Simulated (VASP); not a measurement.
# BaAs2Rh2: band structure with PBEsol

The system is BaAs2Rh2.

```
Ba As Rh
1.0
    -2.00882    2.00882    6.39324
     2.00882   -2.00882    6.39324
     2.00882    2.00882   -6.39324
Ba As Rh
1 2 2
Direct
  0.00000 0.00000 0.00000
  0.35769 0.35769 0.00000
  0.64231 0.64231 0.00000
  0.75000 0.25000 0.50000
  0.25000 0.75000 0.50000
```

The cell is a database's computed one.

```
Program                : VASP 6.6.1
Task                   : band structure
Functional             : PBEsol
Potentials or basis    : VASP PAW PBE potentials, release 64 (Ba_sv, As, Rh_pv)
Cutoff                 : 520 eV
k mesh                 : 12 × 12 × 12
Occupations            : gaussian, width 0.1 eV
Spin                   : no spin polarisation
Further INCAR settings : ALGO = Fast; EDIFF = 1e-07
```

```json
{"Pressure": "0.7 GPa", "Largest force": "0.004 eV/Å", "Band gap along the path": "none (metal or under the smearing width)"}
```

Forces in eV/Å, atoms in the order of the input:
```
Ba   0.000  0.000  0.000
As   0.000  0.000 -0.004
As   0.000  0.000  0.004
Rh   0.000  0.000  0.000
Rh   0.000  0.000  0.000
```

Stress tensor (GPa, compression positive):
```
0.77 0.00 0.00
0.00 0.77 0.00
0.00 0.00 0.68
```

Levels at the corners of the path, in eV from the Fermi level:
| point | band 23 | band 24 | band 25 | band 26 | band 27 | band 28 | band 29 | band 30 |
| --- | --- | --- | --- | --- | --- | --- | --- | --- |
| Γ | -0.92 | -0.92 | -0.08 | 0.08 | 2.07 | 2.09 | 2.30 | 2.30 |
| X | -1.79 | -1.79 | -1.79 | -1.32 | 0.25 | 0.46 | 3.47 | 4.32 |
| X | -1.79 | -1.79 | -1.79 | -1.32 | 0.25 | 0.46 | 3.47 | 4.32 |
| Y | -1.85 | -1.80 | -1.62 | -1.30 | 0.31 | 0.46 | 3.56 | 4.43 |
| Y | -1.85 | -1.80 | -1.62 | -1.30 | 0.31 | 0.46 | 3.56 | 4.43 |
| S | -2.52 | -1.88 | 0.02 | 0.43 | 1.56 | 1.58 | 1.88 | 2.85 |
| S | -2.52 | -1.88 | 0.02 | 0.43 | 1.56 | 1.58 | 1.88 | 2.85 |
| Γ | -0.92 | -0.92 | -0.08 | 0.08 | 2.07 | 2.09 | 2.30 | 2.30 |
| Γ | -0.92 | -0.92 | -0.08 | 0.08 | 2.07 | 2.09 | 2.30 | 2.30 |
| Z | -0.71 | -0.54 | -0.54 | -0.08 | 0.81 | 2.04 | 2.04 | 3.62 |
| Z | -0.71 | -0.54 | -0.54 | -0.08 | 0.81 | 2.04 | 2.04 | 3.62 |
| S1 | -2.52 | -1.88 | 0.02 | 0.43 | 1.56 | 1.58 | 1.88 | 2.85 |
| S1 | -2.52 | -1.88 | 0.02 | 0.43 | 1.56 | 1.58 | 1.88 | 2.85 |
| N | -2.42 | -2.20 | 0.26 | 0.42 | 0.82 | 1.76 | 2.46 | 2.91 |
| N | -2.42 | -2.20 | 0.26 | 0.42 | 0.82 | 1.76 | 2.46 | 2.91 |
| P | -1.79 | -1.79 | -1.71 | -1.71 | 0.38 | 0.38 | 4.01 | 4.28 |
| P | -1.79 | -1.79 | -1.71 | -1.71 | 0.38 | 0.38 | 4.01 | 4.28 |
| Y1 | -1.85 | -1.80 | -1.62 | -1.30 | 0.31 | 0.46 | 3.56 | 4.43 |
| Y1 | -1.85 | -1.80 | -1.62 | -1.30 | 0.31 | 0.46 | 3.56 | 4.43 |
| Z | -0.71 | -0.54 | -0.54 | -0.08 | 0.81 | 2.04 | 2.04 | 3.62 |
| X | -1.79 | -1.79 | -1.79 | -1.32 | 0.25 | 0.46 | 3.47 | 4.32 |
| P | -1.79 | -1.79 | -1.71 | -1.71 | 0.38 | 0.38 | 4.01 | 4.28 |

Wall time 48 min on 1 thread of Intel(R) Xeon(R) Platinum 8259CL CPU @ 2.50GHz (Skylake/Cascade Lake), with other jobs on the host, peak memory 0.88 GiB.

Caveat: the PAW data sets were made with another functional, which shifts forces and pressure a little; spin-orbit coupling is left out, which moves the levels of the heavy elements.
